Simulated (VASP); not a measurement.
## CaCo2Si2: equation of state with PBE

Crystal: CaCo2Si2.

```xyz
5
Lattice="-1.9350 1.9350 4.9382 1.9350 -1.9350 4.9382 1.9350 1.9350 -4.9382" Properties=species:S:1:pos:R:3 pbc="T T T"
Co    0.0000    1.9350    2.4691
Co    1.9350    0.0000    2.4691
Ca    0.0000    0.0000    0.0000
Si    0.0000    0.0000    3.6172
Si    0.0000    0.0000    6.2593
```

The cell comes from a database or a generator and needn't be the stable form of this composition.

```yaml
Program: VASP 6.6.1
Task: equation of state
Functional: PBE
Potentials_or_basis: VASP PAW PBE potentials, release 64 (Co, Ca_sv, Si)
Cutoff: 520 eV
k_mesh: 10 × 10 × 10
Occupations: fermi-dirac, width 0.05 eV
Spin: collinear spin, ferromagnetic start
Starting_moments: "[2.0, 2.0, 0.0, 0.0, 0.0] μB"
```

The equilibrium volume is 15.11 Å³/atom (rough: see the caveat) and the bulk modulus at fixed shape and positions is 126 GPa (rough).

Energy against volume, from the lowest point:
```csv
volume (Å³/atom),energy (meV/atom)
13.905,43.82
14.201,24.00
14.497,10.50
14.792,2.69
15.088,0.00
```

All runs of the series together: 53 min on 1 thread of AMD EPYC 9R14 (Zen 4) (shared host).

Caveat: the minimum lies near or beyond the end of the volumes run; the cell was scaled at fixed shape and fractional positions, which overstates the stiffness of a crystal with free parameters, most of all of layers and chains.
